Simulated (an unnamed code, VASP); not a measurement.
**H13C10 (amorphous poly(phenylene vinylene) with methane at 250 K): VASP beside the unnamed code**

One calculation is typed for both programs; each brings its own data sets. How far apart do they land? The cell is taken from a series of runs on this material, whose earlier steps may have relaxed, scaled, displaced or heated it; both programs get it as it stands.

Calculated with the unnamed code; plane waves, with VASP 6.6.1 beside it; RPBE with D3(BJ).

### Step 1. The starting structure

The cell holds 138 atoms: 60 C and 78 H. Cell: a = 11.299 Å, b = 11.299 Å, c = 11.299 Å, α = 90.0°, β = 90.0°, γ = 90.0°. As first built, before any earlier steps moved the atoms or strained the cell (in the runner's words): 3 poly(phenylene vinylene) chains of 2 units, 6 methane placed at random, at 0.92 g/cm^3; overlaps pushed apart, then 20 ps at 800 K with MMFF94 bonds, angles, torsions, charges and radii (Halgren, J. Comput. Chem. 17, 490 (1996)) in harmonic and 12-6 forms; charges of ions scaled by 0.8. Snapshot after 30 ps at 250 K and fixed volume.

### Step 2. The unnamed code: single point, RPBE with D3(BJ)

The unnamed code runs on its default PAW (the set named soft_2) files.

With cell and atoms fixed, the geometry can't cause a difference; cores, projectors, grids and the points listed under the comparison can.

Contents of input.yaml:

```yaml
crystal:
  lattice:
    - [11.29937, 0.0, 0.0]
    - [0.0, 11.29937, 0.0]
    - [0.0, 0.0, 11.29937]
  atoms:
    - { symbol: C, position: [0.92568, 0.50938, 0.94222] }
    - { symbol: C, position: [0.96369, 0.45548, 0.05799] }
    - { symbol: C, position: [0.98739, 0.52621, 0.15733] }
    - { symbol: C, position: [0.02048, 0.47629, 0.2651] }
    - { symbol: C, position: [0.03091, 0.35264, 0.27801] }
    - { symbol: C, position: [0.00638, 0.28189, 0.17824] }
    - { symbol: C, position: [0.97459, 0.33243, 0.07041] }
    - { symbol: C, position: [0.06333, 0.29641, 0.3898] }
    - { symbol: C, position: [0.11999, 0.34954, 0.48092] }
    - { symbol: C, position: [0.14554, 0.29626, 0.59572] }
    - { symbol: C, position: [0.23607, 0.3439, 0.66756] }
    - { symbol: C, position: [0.26119, 0.29771, 0.77875] }
    - { symbol: C, position: [0.19578, 0.20182, 0.82442] }
    - { symbol: C, position: [0.1049, 0.15466, 0.75301] }
    - { symbol: C, position: [0.08017, 0.20035, 0.6414] }
    - { symbol: C, position: [0.21604, 0.15074, 0.94165] }
    - { symbol: C, position: [0.3018, 0.18001, 0.01897] }
    - { symbol: C, position: [0.31371, 0.1259, 0.13922] }
    - { symbol: H, position: [0.95907, 0.45776, 0.86709] }
    - { symbol: H, position: [0.82868, 0.51136, 0.93491] }
    - { symbol: H, position: [0.95771, 0.60059, 0.93367] }
    - { symbol: H, position: [0.98018, 0.62216, 0.15013] }
    - { symbol: H, position: [0.03656, 0.53378, 0.34077] }
    - { symbol: H, position: [0.01486, 0.1861, 0.1858] }
    - { symbol: H, position: [0.95882, 0.27581, 0.99387] }
    - { symbol: H, position: [0.04034, 0.20287, 0.39742] }
    - { symbol: H, position: [0.15156, 0.44009, 0.46943] }
    - { symbol: H, position: [0.28712, 0.4189, 0.63485] }
    - { symbol: H, position: [0.33145, 0.33765, 0.83116] }
    - { symbol: H, position: [0.05209, 0.08158, 0.7871] }
[... 102 atom lines left out ...]
    - { symbol: H, position: [0.16644, 0.57841, 0.82207] }
    - { symbol: C, position: [0.38901, 0.42267, 0.3499] }
    - { symbol: H, position: [0.46936, 0.41818, 0.29587] }
    - { symbol: H, position: [0.40049, 0.37038, 0.43069] }
    - { symbol: H, position: [0.31364, 0.38838, 0.29973] }
    - { symbol: H, position: [0.37279, 0.51519, 0.37385] }
kpoints:
  mp_grid: { grid: [1, 1, 1] }
hamiltonian:
  xc: rpbe
  dispersion: d3bj
scf:
  occupations: { method: fermi_dirac, width: 0.025 }
output:
  forces: true
  stress: true
  populations: true
  dos:
    method: { smearing: { sigma: 0.08 } }
    de: 0.1
    projected: { site_lists: { C: [C], H: [H] } }
  eigenvalues: true
  write_density: true
  write_potential: true
  volumetric_format: npy
```

Run with:

```bash
> dft run input.yaml --threads 4 --pin off --max-ram 8192MiB --backend cpu --events-out ev --progress --plain --runs-dir out
```

Numbers of over 12 decimals in the logs are rounded to 6 here.

Output:

```text
Engine: dft, x86_64-unknown-linux-gnu
Pseudopotentials: kind: paw
Pseudopotential: C, paw, valence charge 4, recommended cutoff 420 eV (normal), C.paw
Pseudopotential: H, paw, valence charge 1, recommended cutoff 420 eV (normal), H.paw
Functional definition: RPBE
  parameter kappa = 0.804
  parameter beta = 0.066725
  exchange = rpbe_x(kappa = kappa, mu = beta*pi^2/3)
  correlation = pbe_c(beta = beta)
Crystal: 138 atoms, lattice volume = 1442.656 Å³
Basis set: ecut = 420 eV, 28257 PW (Γ), exchange–correlation on 160×160×160 points (8 copies of the dense FFT grid, shifted against one another)
Bands: 297, of which v1, the nominal top of the filled ones, is band 159 counted from 1 (158 counted from 0)
Symmetry: 1 space group operations
Space group: P1 (ITA 1), of the structure as read, at distance tolerance 1.1e-4 Å
k-points: 1
Non-local potential: C, projectors of the file, l = 0: 2, l = 1: 2, l = 2: 1
Non-local potential: H, projectors of the file, l = 0: 2, l = 1: 1
PAW form: soft (Blöchl's): semilocal exchange-correlation on the pseudo side does not see the compensation charge
PAW frozen core: C, regenerated for the run's functional, and the local potential with it (the file was generated under x = pbe(κ = 0.804, μ = 0.219515), c = pbe(β = 0.066725))
PAW one-centre angular grid: C, 110 points (default); XC on 64 Gauss nodes
PAW one-centre angular grid: H, 110 points (default); XC on 64 Gauss nodes
Initial density: superposition of atomic densities (neutral atoms: chi_scale 0, normalization atom), corrected by the library's trained network
Initial wavefunctions: pseudopotential atomic-orbital guess
Functional: x = rpbe, c = pbe(β = 0.066725)
SCF iter   1: F=—  HF=-16417.787637 eV  |F-HF|=—  |Δ(HF+E_count)|=         —  Δρ=5.38e-3  dr2=3.67e-1  ethr=1.77e-3  ⟨swp⟩=6.0  Hψ=1386  notcnv=0  defer=49
preconditioner: auto → Resta (q_TF=auto, 2.120 Å⁻¹)  ε∞=2.3  [insulator: Δε(μ)=2.293 eV  Ē_g=15.167 eV  σ=0.025 eV  W_gap=1.00  n_scr=250 (ndim 8)  ℏωp=17.4 eV  f_vac=0.177  D(μ)=0.00/eV (n_scr^D=0)  ε∞_Penn≈2.3]
SCF iter   2: F=—  HF=-16417.765525 eV  |F-HF|=—  |Δ(HF+E_count)|=   2.21e-2  Δρ=2.67e-3  dr2=8.50e-2  ethr=1.15e-4  ⟨swp⟩=3.0  Hψ=505  notcnv=0  defer=134
SCF iter   3: F=—  HF=-16417.771936 eV  |F-HF|=—  |Δ(HF+E_count)|=   6.41e-3  Δρ=9.34e-4  dr2=1.70e-2  ethr=2.67e-5  ⟨swp⟩=3.0  Hψ=274  notcnv=0  defer=134
SCF iter   4: F=—  HF=-16417.769329 eV  |F-HF|=—  |Δ(HF+E_count)|=   2.61e-3  Δρ=2.75e-4  dr2=1.24e-3  ethr=5.33e-6  ⟨swp⟩=2.0  Hψ=318  notcnv=0  defer=134
SCF iter   5: F=—  HF=-16417.769142 eV  |F-HF|=—  |Δ(HF+E_count)|=   1.86e-4  Δρ=1.17e-4  dr2=2.22e-4  ethr=3.90e-7  ⟨swp⟩=2.0  Hψ=314  notcnv=0  defer=134
SCF iter   6: F=—  HF=-16417.769113 eV  |F-HF|=—  |Δ(HF+E_count)|=   2.91e-5  Δρ=3.54e-5  dr2=2.58e-5  ethr=6.97e-8  ⟨swp⟩=2.0  Hψ=314  notcnv=0  defer=134
SCF iter   7: F=—  HF=-16417.767790 eV  |F-HF|=—  |Δ(HF+E_count)|=   1.32e-3  Δρ=1.21e-5  dr2=2.83e-6  ethr=8.11e-9  ⟨swp⟩=2.0  Hψ=450  notcnv=0  defer=134
SCF iter   8: F=—  HF=-16417.767791 eV  |F-HF|=—  |Δ(HF+E_count)|=   4.70e-7  Δρ=3.80e-6  dr2=3.16e-7  ethr=8.90e-10  ⟨swp⟩=2.0  Hψ=322  notcnv=0  defer=134
SCF iter   9: F=-16417.767791 eV  HF=-16417.767791 eV  |F-HF|=4.36e-8  |Δ(HF+E_count)|=   1.15e-7  Δρ=1.87e-6  dr2=7.46e-8  ethr=3.14e-11  ⟨swp⟩=19.0  Hψ=2628  notcnv=0
SCF 1 converged in 9 iterations: F = -16417.767791 eV  dr2 = 7.46e-8
  greatest PAW one-centre occupation: 0.681 electrons in one spin orbital (limit 2), on the C atom at site 47 (counted from 0), in its partial waves of l = 0
[...]
atom  93  H     -0.00010861     0.00099330     0.00055213
  atom  94  H     -0.00063455     0.00027748    -0.00082947
  atom  95  H      0.00300274    -0.00276613     0.00037781
  atom  96  H     -0.00114754    -0.00121814     0.00043073
  atom  97  H     -0.00110424     0.00133009     0.00058605
  atom  98  H     -0.00063081    -0.00184834     0.00124131
  atom  99  H     -0.00233618    -0.00177194    -0.00014182
  atom 100  H     -0.00249531     0.00084424     0.00306913
  atom 101  H      0.00092153     0.00052516    -0.00162479
  atom 102  H      0.00025502    -0.00000148    -0.00113830
  atom 103  H     -0.00221043     0.00291025    -0.00057080
  atom 104  H      0.00484151     0.00620595    -0.00572495
  atom 105  H      0.00154324     0.00488516    -0.00885945
  atom 106  H     -0.00037326     0.00293175     0.00222923
  atom 107  H     -0.00081046     0.00123097    -0.00121508
  atom 108  H      0.00176673     0.00218771     0.00099811
  atom 109  C      0.01441937    -0.03778033     0.00056216
  atom 110  H     -0.00299208    -0.01493629     0.00059769
  atom 111  H     -0.04113084     0.02450743    -0.03578484
  atom 112  H      0.01293159     0.04141101     0.04238725
  atom 113  H      0.01934932    -0.01372560    -0.00997590
  atom 114  C      0.00048934     0.00210573     0.00070446
  atom 115  H      0.00398597    -0.00391666     0.00071376
  atom 116  H      0.00191912     0.00373324    -0.00011871
[...]
atom 131  H     -0.02098833    -0.00004028    -0.00197074
  atom 132  H      0.02010564     0.00470843     0.03331670
  atom 133  H      0.01107126     0.02640856    -0.01914531
  atom 134  C     -0.00609517     0.00252618    -0.00071208
  atom 135  H     -0.00888700     0.00223834     0.00496954
  atom 136  H     -0.00253338     0.00837772    -0.01007970
  atom 137  H      0.01981734     0.00898890     0.01247005
  atom 138  H      0.00267305    -0.02222547    -0.00576669
  max |Σ_I F_I| component: 1.14e-4 eV/Å
--- Stress (GPa, compression-positive) ---
       -0.186832       0.014597       0.019425
        0.014597      -0.163694      -0.031355
        0.019424      -0.031354      -0.054714
  P = ⅓ Tr σ = -0.1351 GPa (-1.351 kbar)
--- Band table (eV) ---
  k-point 0: bands = [... 155 lower, -0.7705, -0.1638, -0.1009, 0.1545, 2.2849, 2.4247, 2.6307, 3.2678, ... 134 higher]
--- Löwdin populations: 138 sites ---
  site symbol       q [e]
     0      C      4.4436
     1      C      3.9326
     2      C      4.1336
     3      C      4.1313
     4      C      3.9667
     5      C      4.1226
     6      C      4.1283
     7      C      4.1267
     8      C      4.1231
     9      C      3.9618
    10      C      4.1232
    11      C      4.1234
    12      C      3.9544
    13      C      4.1274
    14      C      4.1286
    15      C      4.1373
    16      C      4.0983
    17      C      4.4292
    18      H      0.8033
    19      H      0.7961
    20      H      0.8195
    21      H      0.8153
    22      H      0.8153
    23      H      0.8141
[...]
130      H      0.8057
   131      H      0.8153
   132      H      0.8037
   133      C      4.6246
   134      H      0.8152
   135      H      0.8154
   136      H      0.8059
   137      H      0.8093
  spilling = 0.013354 (of n_electrons = 318.000000)
```

Wall time 7.9 s (4 threads of Intel Xeon Platinum 8581C at 2.30GHz (Emerald Rapids), shared host); peak memory 1.6 GiB.

### Step 3. VASP: single point, RPBE with D3(BJ)

The same cell, functional, mesh and smearing now go to VASP, with its own data sets.

Lines of VASP's logs that name or quote its potential files are left out.

Contents of INCAR:

```
SYSTEM = H13C10
PREC = Accurate
ENCUT = 600
EDIFF = 1E-06
NELM = 120
ISMEAR = -1
SIGMA = 0.025
LREAL = Auto
ALGO = Normal
GGA = RP
IVDW = 12
NBANDS = 255
LORBIT = 11
LWAVE = .FALSE.
LCHARG = .FALSE.
ISIF = 2
LASPH = .TRUE.
GGA_COMPAT = .FALSE.
EFERMI = MIDGAP
```

Contents of POSCAR:

```
H13C10
1.0
   11.2993700000      0.0000000000      0.0000000000
    0.0000000000     11.2993700000      0.0000000000
    0.0000000000      0.0000000000     11.2993700000
C H
60 78
Direct
    0.9256800000      0.5093800000      0.9422200000
    0.9636900000      0.4554800000      0.0579900000
    0.9873900000      0.5262100000      0.1573300000
    0.0204800000      0.4762900000      0.2651000000
    0.0309100000      0.3526400000      0.2780100000
    0.0063800000      0.2818900000      0.1782400000
    0.9745900000      0.3324300000      0.0704100000
    0.0633300000      0.2964100000      0.3898000000
    0.1199900000      0.3495400000      0.4809200000
    0.1455400000      0.2962600000      0.5957200000
    0.2360700000      0.3439000000      0.6675600000
    0.2611900000      0.2977100000      0.7787500000
    0.1957800000      0.2018200000      0.8244200000
    0.1049000000      0.1546600000      0.7530100000
    0.0801700000      0.2003500000      0.6414000000
    0.2160400000      0.1507400000      0.9416500000
    0.3018000000      0.1800100000      0.0189700000
    0.3137100000      0.1259000000      0.1392200000
    0.5906100000      0.8784400000      0.0058500000
    0.5963100000      0.8095600000      0.1197000000
    0.6897300000      0.7315800000      0.1440000000
    0.6931600000      0.6670700000      0.2492300000
    0.6043900000      0.6806200000      0.3356300000
    0.5099000000      0.7580700000      0.3103900000
    0.5059500000      0.8205300000      0.2044400000
    0.6113500000      0.6152500000      0.4467100000
    0.5618400000      0.6499700000      0.5501800000
    0.5681000000      0.5839800000      0.6607400000
    0.5625900000      0.6441900000      0.7697100000
    0.5740800000      0.5835600000      0.8762600000
[... 102 atom lines left out ...]
    0.1569400000      0.6376500000      0.6758100000
    0.1664400000      0.5784100000      0.8220700000
    0.4693600000      0.4181800000      0.2958700000
    0.4004900000      0.3703800000      0.4306900000
    0.3136400000      0.3883800000      0.2997300000
    0.3727900000      0.5151900000      0.3738500000
```

Contents of KPOINTS:

```
Automatic mesh
0
Gamma
1 1 1
0 0 0
```

The projector-augmented-wave data sets are C and H (PBE family, release 64).

Run with:

```bash
> export OMP_NUM_THREADS=3
> mpirun -np 1 vasp_gam
```

Output:

```text
[banner, memory and clock lines left out]
running    1 mpi-ranks, on    1 nodes
[...]
Offloading initialized ...    1 GPUs detected
[...]
|                                                                             |
|               ----> ADVICE to this user running VASP <----                  |
|                                                                             |
|     You enforced a specific xc type in the INCAR file but a different       |
|     [... a line on the potential file left out ...]
|     I HOPE YOU KNOW WHAT YOU ARE DOING!                                     |
|                                                                             |

 LDA part: xc-table for (Slater+PW92), standard interpolation
 POSCAR, INCAR and KPOINTS ok, starting setup
[...]
entering main loop
       N       E                     dE             d eps       ncg     rms          rms(c)
DAV:   1     0.216924032505E+04    0.21692E+04   -0.17090E+05   510   0.127E+03
DAV:   2    -0.613028984491E+03   -0.27823E+04   -0.26186E+04   645   0.271E+02
DAV:   3    -0.883625475320E+03   -0.27060E+03   -0.26795E+03   636   0.850E+01
DAV:   4    -0.890829729392E+03   -0.72043E+01   -0.71819E+01   668   0.159E+01
[...]
DAV:  16    -0.811081141550E+03    0.11836E-04   -0.23901E-05   660   0.158E-02    0.509E-03
DAV:  17    -0.811081138464E+03    0.30865E-05   -0.10747E-05   604   0.870E-03    0.321E-03
DAV:  18    -0.811081137860E+03    0.60378E-06   -0.20036E-06   484   0.383E-03
   1 F= -.83363577E+03 E0= -.83363577E+03  d E =-.679607E-18
```

Hardware: 1 × NVIDIA H100 80GB HBM3 (shared with other runs) with 1 MPI rank × 3 threads of AMD EPYC 7R13 (Zen 3), shared host.

OUTCAR, selected parts (step 3):

```text
  FREE ENERGIE OF THE ION-ELECTRON SYSTEM (eV)
  ---------------------------------------------------
  free  energy   TOTEN  =      -833.6357684491 eV

  energy  without entropy=     -833.6357684491  energy(sigma->0) =     -833.63576845
```

The run ends at a pressure of -0.21 GPa, with forces up to 0.042 eV/Å.

### Step 4. Differences

Known differences besides the potentials themselves: the cutoff is 420 eV in the unnamed code and 600 eV in VASP (PREC = Accurate, projectors in real space); the unnamed code makes its cores anew for this functional, VASP keeps those of its PBE data sets. Total energies have different zeros and are not compared.

The two programs side by side:

```csv
quantity,unnamed code,VASP,difference
pressure (GPa),-0.14,-0.21,+0.07
gap on the k mesh (eV),2.130,2.130,+0.001
```

The largest component of a force difference here is 34 meV/Å. A gap on the mesh is an upper bound, since the band edges may lie between its points.

### Step 5. What came out

| Property | Result |
| --- | --- |
| r.m.s. force difference (single point, RPBE with D3(BJ)) | 12 meV/Å |

**Reading.** The r.m.s. force difference is 12 meV/Å (single point, RPBE with D3(BJ)), at about the 12 meV/Å picked in this series as the mark of a large difference. What causes the difference of the single point, RPBE with D3(BJ) pair stays open here. How closely two codes agree says nothing of how well the functional describes the real material.

[Lines on the potential files, build, host, timing and source positions are cut from VASP's logs without a mark.]

[Logs are printed without paths, hosts, clocks, repeated set-up lines and the standing remarks that a program may print on its own settings, such as how far it seeks lower states.]

[Hosts, paths, dates, database ids (printed as entryN), source tags and the programs' standing remarks are cut or masked in the printed files.]

[VASP runs that did not converge can be left out without a line of their own.]

[The MMFF94 radii named for the starting cell were scaled by 0.96; in molecules described by MMFF94, hydrogen bound to N, O or S took a small fixed 12-6 site in their place.]
